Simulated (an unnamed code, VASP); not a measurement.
# LiBr (P6_3mc) in two plane-wave programs, part 2 of 2

One calculation is typed for both programs; each brings its own data sets. How far apart do they land? The cell is taken from a series of runs on this material, whose earlier steps may have relaxed, scaled, displaced or heated it; both programs get it as it stands.

VASP 6.6.1 and the unnamed code.

So far. Step 2 (VASP: single point, HSE06): The run ends at a pressure of 0.48 GPa, with forces up to 0.0027 eV/Å.

## Step 3: unnamed code: single point, HSE06

Level of this step: the unnamed code beside VASP: Kohn-Sham DFT, plane waves, HSE06 (unnamed code).

The unnamed code runs on its PAW soft_1 files.

The same cell, functional, mesh and smearing now go to the unnamed code.

Contents of input.yaml:

```yaml
crystal:
  lattice:
    - [4.133550612, 0.0, 0.0]
    - [-2.066775306, 3.5797598378, 0.0]
    - [0.0, 0.0, 6.6224902825]
  atoms:
    - { symbol: Li, position: [0.6666666667, 0.3333333333, 0.877818387] }
    - { symbol: Li, position: [0.3333333333, 0.6666666667, 0.377818387] }
    - { symbol: Br, position: [0.6666666667, 0.3333333333, 0.497179613] }
    - { symbol: Br, position: [0.3333333333, 0.6666666667, 0.997179613] }
basis:
  ecutwfc: 420
  xc_grid: 2
hamiltonian:
  xc: hse06
  pseudopotentials: { kind: paw, paw: { folder: soft_1 } }
kpoints:
  mp_grid: { grid: [5, 5, 3] }
scf:
  occupations: { method: fermi_dirac, width: 0.01 }
  max_iter: 150
output:
  forces: true
  stress: true
checkpoint:
  write: "../hse06.run"
  compress: false
  write_wavefunctions: false
  write_every: 100000
```

On the command line:

```bash
> dft run input.yaml --threads 4 --pin off --max-ram 15073MiB --backend cpu --events-out ev --progress --plain --runs-dir out
```

Numbers of over 12 decimals in the logs are rounded to 6 here.

The log of the run:

```text
Warning: output.stress: scf.convergence.dr2_threshold = 1e-7 eV (the SCF's general default) is looser than the 4e-10 eV advised for a printed stress (1e-10 eV for each atom of the cell: 4). What an SCF threshold leaves in a stress goes as its square root, and in the free energy as the threshold itself, and one threshold admits the most on a small cell: [figures from the program's tests cut] Set scf.convergence.dr2_threshold to 4e-10 eV or tighter. The threshold is an SCF's pass mark: one that does not reach it within its budget of iterations ends unconverged, or closes short of it on a stop that the run arms, and scf.convergence.dr2_threshold's page says what that costs each kind of run
Warning: output.stress: scf.exx.energy_threshold = 1e-6 eV is looser than the 4e-8 eV advised for a stress under a hybrid functional (1e-8 eV for each atom of the cell: 4). Every SCF of the exchange loop can meet its threshold on dr2 while the loop round them stops early: no threshold on dr2 bounds what that leaves in the stress. Set scf.exx.energy_threshold to 4e-8 eV or tighter. The threshold is the loop's pass mark: a loop that does not reach it within its budget of cycles ends unconverged, and scf.exx.energy_threshold's page has the law
Engine: dft, x86_64-unknown-linux-gnu
Pseudopotentials: kind: paw
Pseudopotential: Li, paw, valence charge 3, recommended cutoff 420 eV (normal), soft_1/Li.paw
Pseudopotential: Br, paw, valence charge 7, recommended cutoff 420 eV (normal), soft_1/Br.paw
Functional definition: HSE06
  parameter a = 0.25
  parameter omega = 0.11/bohr
  exchange = pbe_x - a*pbe_x_sr(omega) + a*exact_x_sr(omega)
  correlation = pbe_c
Crystal: 4 atoms, lattice volume = 97.994 Å³
Basis set: ecut = 420 eV, 1907 PW (Γ), exchange–correlation on 60×60×90 points (8 copies of the dense FFT grid, shifted against one another)
Bands: 14, of which v1, the nominal top of the filled ones, is band 10 counted from 1 (9 counted from 0)
Symmetry: 12 space group operations
Space group: P63mc (ITA 186), of the structure as read, at distance tolerance 4.6e-5 Å
k-points: 10 of 75 (time reversal used)
Non-local potential: Li, projectors of the file, l = 0: 3, l = 1: 2, l = 2: 1
Non-local potential: Br, projectors of the file, l = 0: 2, l = 1: 2, l = 2: 2
PAW form: soft (Blöchl's): semilocal exchange-correlation on the pseudo side does not see the compensation charge
PAW frozen core: Br, regenerated for the run's functional, and the local potential with it (the file was generated under x = pbe(κ = 0.804, μ = 0.219515), c = pbe(β = 0.066725))
PAW one-centre angular grid: Li, 110 points (default); XC on 160 Gauss nodes
PAW one-centre angular grid: Br, 110 points (default); XC on 64 Gauss nodes
Initial density: superposition of atomic densities (chi_scale 0.1, normalization cell, long waves kept (reshape's long-wave potential 0.00 eV rms))
Initial wavefunctions: pseudopotential atomic-orbital guess
Functional: x = pbe(κ = 0.804, μ = 0.219515), c = pbe(β = 0.066725), warm-up for x = pbe(κ = 0.804, μ = 0.219515) + 0.25 (exact − pbe) at short range (hse, ω = 0.207870 Å⁻¹), c = pbe(β = 0.066725); HSE06 as pw.x's `hse` composes it (authors' and Libxc's form: `xc: wpbeh`)
SCF iter   1: F=—  HF=-5982.160403 eV  |F-HF|=—  |Δ(HF+E_count)|=         —  Δρ=2.58e-2  dr2=6.65e-1  ethr=1.00e-1  ⟨swp⟩=6.9  Hψ=488  notcnv=0
preconditioner: auto → none  [insulator: Δε(μ)=4.708 eV  Ē_g=11.432 eV  σ=0.010 eV  W_gap=1.00  n_scr=22 (ndim 8)  ℏωp=15.0 eV  f_vac=0.000  D(μ)=0.00/eV (n_scr^D=0)]
SCF iter   2: F=—  HF=-5982.037368 eV  |F-HF|=—  |Δ(HF+E_count)|=   1.23e-1  Δρ=1.19e-2  dr2=1.30e-1  ethr=3.33e-3  ⟨swp⟩=3.9  Hψ=339  notcnv=0  defer=5
iter 3 solved again at ethr=3.67e-6 eV; its pass at ethr=6.52e-4 eV (dr2=7.35e-4 eV) is discarded
SCF iter   3: F=-5982.037574 eV  HF=-5982.036685 eV  |F-HF|=8.89e-4  |Δ(HF+E_count)|=   6.83e-4  Δρ=1.06e-3  dr2=7.65e-4  ethr=3.67e-6  ⟨swp⟩=4.9  Hψ=812  notcnv=0  defer=11
SCF 1 stopped early in 3 iterations: F = -5982.037574 eV  dr2 = 7.65e-4
  greatest PAW one-centre occupation: 1.000 electrons in one spin orbital (limit 2), on the Li atom at site 1 (counted from 0), in its partial waves of l = 0
Initial density: handed on by an earlier stage of this run
Initial wavefunctions: those handed on with the density
Functional: x = pbe(κ = 0.804, μ = 0.219515) + 0.25 (exact − pbe) at short range (hse, ω = 0.207870 Å⁻¹), c = pbe(β = 0.066725); HSE06 as pw.x's `hse` composes it (authors' and Libxc's form: `xc: wpbeh`)
Exchange kernel: α = 0.2500, screened, ω = 0.2079 Å⁻¹, Wigner–Seitz truncation, v(0) = 1045.3034 eV·Å³, q-mesh 5×5×3, nearest image of the exchange supercell L = 19.87 Å, pair-density grid 20×20×30, without the augmentation charges, whose exchange is taken in its separable form by FFT convolution over the k-point mesh (sized by the pseudopotential files, 24×24×45 at the most), smooth part of the exact exchange by density-matrix convolution
Frozen-core exchange: fock
SCF iter   1: F=—  HF=-5986.207386 eV  |F-HF|=—  |Δ(HF+E_count)|=         —  Δρ=3.14e-3  dr2=8.14e-3  ethr=3.83e-5  ⟨swp⟩=6.7  Hψ=596  notcnv=0
preconditioner: auto → none  [insulator: Δε(μ)=6.158 eV  Ē_g=13.240 eV  σ=0.010 eV  W_gap=1.00  n_scr=22 (ndim 8)  ℏωp=15.0 eV  f_vac=0.027  D(μ)=0.00/eV (n_scr^D=0)]
SCF iter   2: F=—  HF=-5986.206645 eV  |F-HF|=—  |Δ(HF+E_count)|=   7.41e-4  Δρ=1.50e-3  dr2=1.75e-3  ethr=3.70e-5  ⟨swp⟩=2.0  Hψ=280  notcnv=0
SCF iter   3: F=—  HF=-5986.209595 eV  |F-HF|=—  |Δ(HF+E_count)|=   2.95e-3  Δρ=2.69e-4  dr2=1.31e-4  ethr=7.52e-6  ⟨swp⟩=4.2  Hψ=378  notcnv=0  defer=3
SCF iter   4: F=—  HF=-5986.209569 eV  |F-HF|=—  |Δ(HF+E_count)|=   2.54e-5  Δρ=5.13e-5  dr2=3.69e-6  ethr=5.76e-7  ⟨swp⟩=3.1  Hψ=316  notcnv=0  defer=1
SCF iter   5: F=-5986.209594 eV  HF=-5986.209593 eV  |F-HF|=2.23e-7  |Δ(HF+E_count)|=   2.38e-5  Δρ=2.43e-5  dr2=6.75e-7  ethr=8.24e-9  ⟨swp⟩=4.2  Hψ=402  notcnv=0  defer=1
SCF 2 stopped early in 5 iterations: F = -5986.209594 eV  dr2 = 6.75e-7
  Residual-converged pass: ⟨swp⟩=3.3  Hψ=344  notcnv=0  max |occ|·‖R‖ = 5.1e-6 eV (tolerance 6.7e-6 eV)  dr2=6.76e-7  dr2_onsite=3.60e-8  max |Δocc| = 0.0e0
  greatest PAW one-centre occupation: 0.999 electrons in one spin orbital (limit 2), on the Li atom at site 0 (counted from 0), in its partial waves of l = 0
hybrid outer 1: dexx = +3.385e-3 eV, tail = 1.06e-5 eV
Exchange kernel: α = 0.2500, screened, ω = 0.2079 Å⁻¹, Wigner–Seitz truncation, v(0) = 1045.3034 eV·Å³, q-mesh 5×5×3, nearest image of the exchange supercell L = 19.87 Å, pair-density grid 20×20×30, without the augmentation charges, whose exchange is taken in its separable form by FFT convolution over the k-point mesh (sized by the pseudopotential files, 24×24×45 at the most), smooth part of the exact exchange by density-matrix convolution
Frozen-core exchange: fock
SCF iter   1: F=—  HF=-5986.209836 eV  |F-HF|=—  |Δ(HF+E_count)|=         —  Δρ=1.79e-5  dr2=1.91e-7  ethr=2.64e-7  ⟨swp⟩=6.3  Hψ=392  notcnv=0
preconditioner: auto → none  [insulator: Δε(μ)=6.197 eV  Ē_g=13.250 eV  σ=0.010 eV  W_gap=1.00  n_scr=22 (ndim 8)  ℏωp=15.0 eV  f_vac=0.037  D(μ)=0.00/eV (n_scr^D=0)]
SCF iter   2: F=—  HF=-5986.209836 eV  |F-HF|=—  |Δ(HF+E_count)|=   3.63e-7  Δρ=9.05e-6  dr2=2.47e-8  ethr=7.82e-10  ⟨swp⟩=4.1  Hψ=356  notcnv=0  defer=2
SCF iter   3: F=—  HF=-5986.209836 eV  |F-HF|=—  |Δ(HF+E_count)|=   2.95e-9  Δρ=3.90e-6  dr2=5.42e-9  ethr=1.08e-10  ⟨swp⟩=3.3  Hψ=281  notcnv=0  defer=13
SCF iter   4: F=-5986.209836 eV  HF=-5986.209836 eV  |F-HF|=2.06e-10  |Δ(HF+E_count)|=   1.74e-8  Δρ=4.30e-7  dr2=7.38e-10  ethr=1.97e-11  ⟨swp⟩=4.4  Hψ=356  notcnv=0  defer=6
SCF 3 converged in 4 iterations: F = -5986.209836 eV  dr2 = 7.38e-10
  Residual-converged pass: ⟨swp⟩=3.1  Hψ=341  notcnv=0  max |occ|·‖R‖ = 6.2e-7 eV (tolerance 6.3e-7 eV)  dr2=7.61e-10  dr2_onsite=6.65e-12  max |Δocc| = 0.0e0
  greatest PAW one-centre occupation: 0.999 electrons in one spin orbital (limit 2), on the Li atom at site 1 (counted from 0), in its partial waves of l = 0
hybrid outer 2: dexx = +1.070e-7 eV, tail = 4.48e-9 eV, Δε = 1.28e-3 eV (about 2.73e-5 eV left of the loop's levels), ΔF = 6.11e-4 eV/Å (tail 1.71e-4)
hybrid SCF converged: 2 outer / 9 inner (+3 warm-up), last move |dexx| = 1.07e-7 eV, tail = 4.48e-9 eV
Stability not checked: this state was not tested for a lower state beside it, because the functional holds exact exchange (a hybrid, or Hartree-Fock), whose exchange loop this test does not read (fock_operator; see scf.lower_state_search)
Free energy (F): -5986.209836 eV
Frozen-core exchange: fock
Harris-Foulkes:  -5986.209836 eV  (|F-HF|=2.06e-10)
Internal energy: -5986.209836 eV  (E = F + TS)
E sigma→0 (E₀):  -5986.209836 eV
Fermi energy:    2.639486 eV
--- Per-component energies (eV) ---
  E_band       = -263.465053
  E_kinetic    = 297.770376
  E_local      = -721.976178  (includes V_loc(G=0)·N_el)
  E_nonlocal   = 62.961025
  E_hartree    = 210.043139
  E_xc         = -328.647901
  E_vxc        = -195.259497  (∫ρ·V_xc dr)
  E_exx        = -49.546995  (= α·E_x^exact, valence–valence)
  E_paw        = -4714.333929  (= ΣΔE_a)
  E_vpaw       = -27.953802  (= ΣTr[D̂ρ^β])
  E_aug_tail   = 0.000516  (compensation charges beyond the density's cutoff)
  E_ewald      = -741.753445
  E_core_change = -0.726443  (= ΣΔE_core)
  E_smearing   = -0.000000  (= −TS)
  E_closure    = -0.000000  (closes the sum)
  Σ components = -5986.209836   (vs F -5986.209836, Δ=9.09e-13)
--- Forces (eV/Å), atoms counted from 1 ---
  atom   1  Li    -0.00000000    -0.00000000    -0.00259219
  atom   2  Li    -0.00000000     0.00000000    -0.00259219
  atom   3  Br     0.00000000     0.00000000     0.00257190
  atom   4  Br     0.00000000    -0.00000000     0.00257190
  max |Σ_I F_I| component: 4.06e-5 eV/Å
--- Stress (GPa, compression-positive) ---
        0.573423      -0.000000      -0.000000
        0.000000       0.573423       0.000000
       -0.000000       0.000000       0.612380
  P = ⅓ Tr σ = 0.5864 GPa (5.864 kbar)
--- Band table (eV; the first three rows and the last of 10) ---
  k-point 0: bands = [... 6 lower, -0.9346, -0.5440, -0.5440, -0.4589, 5.7378]
  k-point 1: bands = [... 6 lower, -0.8406, -0.8406, -0.6454, -0.6454, 6.5111]
  k-point 2: bands = [... 6 lower, -1.2080, -1.1715, -0.6503, -0.6056, 6.6303]
  k-point 9: bands = [... 6 lower, -1.9115, -1.5707, -1.1807, -0.9718, 7.5886]
  guard bands above this table: 3 of the run's 14 bands. The solve was not asked for them (output.publish_guard_bands: true or output.eigenvalues: true publishes all)
```

Wall time 7.8 s (4 threads of Intel Xeon Platinum 8488C (Sapphire Rapids), shared host); peak memory 1.2 GiB.

The column dr2 measures how far the density is from self-consistency, as an energy; F and HF (Harris–Foulkes) agree once it is small.

The run ends at a pressure of 0.59 GPa, with forces up to 0.0026 eV/Å.

## Step 4: Differences

Known differences besides the potentials themselves: exact exchange at q = 0 is treated differently, which shows on coarse meshes; VASP keeps PBE cores, the unnamed code makes them for the functional; the cutoff is 420 eV in the unnamed code and 650 eV in VASP; VASP takes a coarser grid for exact exchange (PRECFOCK = Fast). Total energies have different zeros and are not compared.

Both answers:

```tsv
quantity	unnamed code	VASP	difference
pressure (GPa)	0.59	0.48	+0.11
gap on the k mesh (eV)	6.197	6.194	+0.003
```

A gap on the mesh is an upper bound, since the band edges may lie between its points.

## Step 5: Outcome

- difference in gap on the k mesh (single point, HSE06): 0.0029 eV

**Reading.** The difference in gap on the k mesh is 0.0029 eV (single point, HSE06), within the 0.08 eV picked in this series as the mark of a large difference. Such differences can come from data sets, numerical settings and the points named under the comparisons, not from the functional's error against experiment.

[Lines on the potential files, build, host, timing and source positions are cut from VASP's logs without a mark.]

[Logs are printed without paths, hosts, clocks, repeated set-up lines and the standing remarks that a program may print on its own settings, such as how far it seeks lower states.]

[Hosts, paths, dates, database ids (printed as entryN), source tags and the programs' standing remarks are cut or masked in the printed files.]

[VASP runs that did not converge can be left out without a line of their own.]
